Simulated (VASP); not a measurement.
A run of VASP 6.6.1 is set up as follows.

File INCAR:

```
  PREC = Accurate
  ENCUT = 520
  EDIFF = 1E-7
  ISMEAR = 1
  SIGMA = 0.1
  LREAL = False
  LASPH = True
  NELM = 60
  ALGO = Normal
  ISIF = 2
  LWAVE = False
  LCHARG = False
  GGA = PS
  NBANDS = 18
```

KPOINTS

```
Automatic mesh
0
Gamma
  9 9 9
```

Contents of POSCAR:

```
GaIr
1.0
    3.0200419177      0.0000000000      0.0000000000
    0.0000000000      3.0200419177      0.0000000000
    0.0000000000      0.0000000000      3.0200419177
Ga Ir
1 1
Direct
    0.0000000000      0.0000000000      0.0000000000
    0.5000000000      0.5000000000      0.5000000000
```

Potentials or basis: VASP PAW PBE potentials, release 64 (Ga_d, Ir).

Command:

```sh
$ cat potpaw_PBE.64/Ga_d/POTCAR potpaw_PBE.64/Ir/POTCAR > POTCAR
$ mpirun -np 1 vasp_std > vasp.out
```

What does it give for the band gap on the k mesh?

Zero (band 11 reaches 9.71 eV, above the bottom of band 12 at 9.70 eV).

What does it give for the pressure?

0.5 GPa.

Caveat: the PAW data sets were made with another functional, which shifts forces and pressure a little; spin-orbit coupling is left out, which moves the levels of the heavy elements.

The PBEsol single point behind this (2 atoms in its input) needed 12 s of wall time on one MPI rank of Intel Xeon Platinum 8259CL (Skylake/Cascade Lake). The host was shared with other jobs.
